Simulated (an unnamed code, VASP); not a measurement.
# TiTe2 in two plane-wave programs, part 2 of 2

Aim: how closely do two programs agree when they are given the same cell, functional and k mesh? Of the first pair: The structure shown is the start of the unnamed-code relaxation below; VASP solves that cell, so the two are compared at the walk's first step.

VASP 6.6.1 and the unnamed code.

So far. Step 3 (VASP: single point, LDA, start cell, pair 1): The run ends at a pressure of -1.96 GPa, with forces up to 0.21 eV/Å. Step 6 (VASP: single point, LDA, cell relaxed in part, pair 2): The run ends at a pressure of -1.35 GPa, with forces up to 0.085 eV/Å.

### Step 7. Comparison

What differs besides the data sets and the points named for the pairs above, as far as they apply: the data sets hold 44 valence electrons in the unnamed code (on its PAW soft_1 files) and 24 in VASP; the cutoff is 260 eV in the unnamed code and 500 eV in VASP; the unnamed code's pressure holds a Pulay correction, VASP's none. Total energies have different zeros and are not compared.

Both answers:

```
      quantity  unnamed  VASP  difference
pressure (GPa)   -0.61  -1.35       +0.74
```

Forces (eV/Å; atoms numbered as in POSCAR):

```
atom      unnamed x, y, z          VASP x, y, z
 Ti1  0.000, 0.000, 0.000   0.000, 0.000, 0.000
 Te2  0.000, 0.000, 0.000  0.000, 0.000, -0.085
 Te3  0.000, 0.000, 0.000   0.000, 0.000, 0.085
```

The forces differ by 40 meV/Å r.m.s., where the r.m.s. force is 0.000 eV/Å in the unnamed code and 0.040 eV/Å in VASP: the atoms lie near their places of rest in the unnamed code, so a percentage would say little (all taken over all components).

### Step 8. VASP: zone-centre phonons, LDA

Second derivatives magnify differences that forces hide, and they need a tight electronic threshold. The cell compared in this pair holds 73.62 Å³, against 75.87 Å³ for the pair before.

INCAR reads:

```
SYSTEM = TiTe2
PREC = Accurate
ENCUT = 500
EDIFF = 1E-08
NELM = 120
ISMEAR = 0
SIGMA = 0.1
LREAL = .FALSE.
ALGO = Normal
GGA = CA
NBANDS = 18
LASPH = .TRUE.
LORBIT = 11
LWAVE = .FALSE.
LCHARG = .FALSE.
ISIF = 2
IBRION = 8
GGA_COMPAT = .FALSE.
KPAR = 2
```

POSCAR reads:

```
TiTe2
1.0
    3.6719172696      0.0000000000      0.0000000000
   -1.8359586348      3.1799736361      0.0000000000
    0.0000000000      0.0000000000      6.3053361709
Ti Te
1 2
Direct
    0.0000000000      0.0000000000      0.0000000000
    0.6666666667      0.3333333333      0.2717650347
    0.3333333333      0.6666666667      0.7282349653
```

KPOINTS reads:

```
Automatic mesh
0
Gamma
9 9 4
0 0 0
```

PAW data sets: Ti_sv and Te (LDA family, release 64).

Started as:

```bash
$ mpirun -np 2 vasp_std
```

Numbers of over 12 decimals in the logs are rounded to 6 here.

The program printed:

```text
[... set-up lines as in an earlier step ...]
 entering main loop
       N       E                     dE             d eps       ncg     rms          rms(c)
DAV:   1     0.174832491348E+03    0.17483E+03   -0.10882E+04  1548   0.122E+03
DAV:   2    -0.399336029462E+01   -0.17883E+03   -0.17490E+03  1616   0.309E+02
DAV:   3    -0.197401040881E+02   -0.15747E+02   -0.15368E+02  2430   0.858E+01
DAV:   4    -0.202681123295E+02   -0.52801E+00   -0.52561E+00  1934   0.145E+01
[...]
DAV:  15    -0.183520453964E+02    0.29105E-05   -0.10212E-05  1908   0.240E-02    0.645E-03
DAV:  16    -0.183520452282E+02    0.16822E-06   -0.99422E-07  2084   0.564E-03    0.244E-03
DAV:  17    -0.183520452243E+02    0.38553E-08   -0.26265E-08  1524   0.112E-03
   1 F= -.18352045E+02 E0= -.18348425E+02  d E =-.724144E-02
 Linear response reoptimize wavefunctions to high precision
DAV:   1    -0.183520452165E+02    0.77994E-08   -0.36920E-08  1962   0.127E-03
DAV:   2    -0.183520452166E+02   -0.10505E-09   -0.80216E-10   974   0.225E-04
[...]
RMM:  13    -0.420451443350E-01   -0.31408E-07   -0.17337E-07 15094   0.158E-04    0.444E-06
RMM:  14    -0.420451330056E-01    0.11329E-07    0.46259E-10 15821   0.114E-04    0.193E-06
RMM:  15    -0.420451362007E-01   -0.31951E-08   -0.42397E-08 15673   0.914E-05    0.159E-06
 first order change of Fermi-energy   0.12279E-03
 force on displaced ion       2 direction 1 :  -3.993   0.000   0.001
 Linear response progress:
  Degree of freedom:   4/  4
       N       E                     dE             d eps       ncg     rms          rms(c)
RMM:   1    -0.675947481751E-01   -0.67595E-01    0.30245E-02  3668   0.134E+00
RMM:   2    -0.648064881236E-01    0.27883E-02   -0.40911E-03  3197   0.372E-01    0.161E-01
RMM:   3    -0.650057178323E-01   -0.19923E-03   -0.13391E-03  3058   0.250E-01    0.126E-01
RMM:   4    -0.648848281301E-01    0.12089E-03   -0.49519E-04  3026   0.166E-01    0.648E-02
[...]
RMM:  15    -0.649441808292E-01   -0.77882E-08   -0.13153E-07  3855   0.111E-04    0.582E-06
RMM:  16    -0.649441854289E-01   -0.45997E-08   -0.12668E-07  3891   0.824E-05    0.984E-06
RMM:  17    -0.649441861188E-01   -0.68995E-09   -0.30360E-09  3761   0.700E-05    0.355E-06
 first order change of Fermi-energy   0.23734E+00
 force on displaced ion       2 direction 3 :   0.000   0.000  -8.304
 Linear response finished
```

From OUTCAR (step 8):

```text
  Total       -0.0887105     -0.0887105     -0.2237360      0.0000000      0.0000000     -0.0000000
  in kB       -1.9304608     -1.9304608     -4.8687989      0.0000000      0.0000000     -0.0000000
  external PRESSURE =      -2.9099068 kB  Pullay stress =       0.0000000 kB

 POSITION                                       TOTAL-FORCE (eV/Angst)
 -----------------------------------------------------------------------------------
      0.00000      0.00000      0.00000        -0.000000      0.000000      0.000000
      1.83596      1.05999      1.71357        -0.000000     -0.000000     -0.100433
     -0.00000      2.11998      4.59177         0.000000      0.000000      0.100433
 -----------------------------------------------------------------------------------
    total drift:                                0.000000      0.000000     -0.000000

[... 1 part as in an earlier step ...]

[... 1 further part left out ...]
```

### Step 9. The unnamed code: zone-centre phonons, LDA

The same cell, functional (in two slightly different forms), mesh and smearing now go to the unnamed code.

The cell is taken from a series of runs on this material, whose earlier steps may have relaxed, scaled, displaced or heated it; both programs get it as it stands.

input.yaml reads:

```yaml
crystal:
  lattice:
    - [3.6719172696, 0.0, 0.0]
    - [-1.8359586348, 3.1799736361, 0.0]
    - [0.0, 0.0, 6.3053361709]
  atoms:
    - { symbol: Ti, position: [0.0, 0.0, 0.0] }
    - { symbol: Te, position: [0.6666666667, 0.3333333333, 0.2717650347] }
    - { symbol: Te, position: [0.3333333333, 0.6666666667, 0.7282349653] }
kpoints:
  mp_grid: { grid: [9, 9, 4] }
hamiltonian:
  xc: lda
  pseudopotentials: { kind: paw, paw: { folder: soft_1 }, xc_functional: pbe }
scf:
  occupations: { method: gaussian, width: 0.1 }
output:
  eigenvalues: true
basis:
  ecutwfc: 260.0
phonons:
  method: dfpt
```

Started as:

```bash
$ dft run input.yaml --threads 4 --pin off --max-ram 8192MiB --backend cpu --events-out ev --progress --plain --runs-dir out
```

The program printed:

```text
[...]
Crystal: 3 atoms, lattice volume = 73.625 Å³
Basis set: ecut = 260 eV, 713 PW (Γ), exchange–correlation on 40×40×72 points (8 copies of the dense FFT grid, shifted against one another)
Bands: 27, of which v1, the nominal top of the filled ones, is band 22 counted from 1 (21 counted from 0)
Symmetry: 12 space group operations
[...]
ASR residual: 9.756e-6 → 0.000e0 eV/Å²; symmetrization residual: 8.219e-6 eV/Å²
  ASR residual per site (eV/Å²): 9.76e-6 5.21e-6 5.21e-6
  Γ frequencies (cm⁻¹): 0.00 0.00 0.00 103.13 103.13 147.89 196.57 196.57 283.84
  non-analytic LO–TO correction: not included (Born effective charges unavailable; polar crystals: no LO–TO splitting at Γ)
[key lines of the parts left out:]
SCF converged after 13 iterations
Free energy (F): -16105.858346 eV
Fermi energy:    11.333027 eV
```

Run time: 33 s. Hardware: 4 threads of AMD EPYC (Zen 3), shared host; peak memory 0.62 GiB.

### Step 10. Side by side

What differs besides the data sets and the points named for the pairs above, as far as they apply: the data sets hold 44 valence electrons in the unnamed code (on its PAW soft_1 files) and 24 in VASP. Total energies have different zeros and are not compared.

The two programs side by side:

```
                  quantity  unnamed  VASP  difference
optical mode 1 to 2 (cm⁻¹)   103.1  103.5     -0.35 %
     optical mode 3 (cm⁻¹)   147.9  148.6     -0.49 %
optical mode 4 to 5 (cm⁻¹)   196.6  200.5     -1.95 %
     optical mode 6 (cm⁻¹)   283.8  290.5     -2.28 %
```

Modes are paired by rising frequency, not by their patterns, so a pair may set unlike modes beside each other; they are those without the splitting of longitudinal modes.

### Step 11. Results

- r.m.s. force difference (single point, LDA, start cell, pair 1): 37 meV/Å
- r.m.s. force difference (single point, LDA, cell relaxed in part, pair 2): 40 meV/Å
- difference in pressure (single point, LDA, cell relaxed in part, pair 2): 0.74 GPa
- r.m.s. difference of the optical zone-centre modes, each program's sorted by frequency (zone-centre phonons, LDA): 3.5 cm⁻¹
- difference in optical mode 6 (zone-centre phonons, LDA): -2.3 %

In words: The r.m.s. force difference is 40 meV/Å (single point, LDA, cell relaxed in part, pair 2), beyond the 12 meV/Å picked in this series as the mark of a large difference. The data sets hold unlike numbers of valence electrons (44 in the unnamed code and 24 in VASP), so part of the differences may come from the potentials. What causes the difference of the single point, LDA, start cell, pair 1 pair stays open here; the unnamed code's own log doubts the convergence of this run. What causes the difference of the single point, LDA, cell relaxed in part, pair 2 pair stays open here; the unnamed code's own log doubts the convergence of this run. Among the rows given in per cent, the largest difference of the zone-centre phonons, LDA pair is in optical mode 6, -2.3 %. 2 further pairs of this series are not shown here. How closely two codes agree says nothing of how well the functional describes the real material.

[Lines on the potential files, build, host, timing and source positions are cut from VASP's logs without a mark.]

[Logs are printed without paths, hosts, clocks, repeated set-up lines and the standing remarks that a program may print on its own settings, such as how far it seeks lower states.]

[Hosts, paths, dates, database ids (printed as entryN), source tags and the programs' standing remarks are cut or masked in the printed files.]

[VASP runs that did not converge can be left out without a line of their own.]
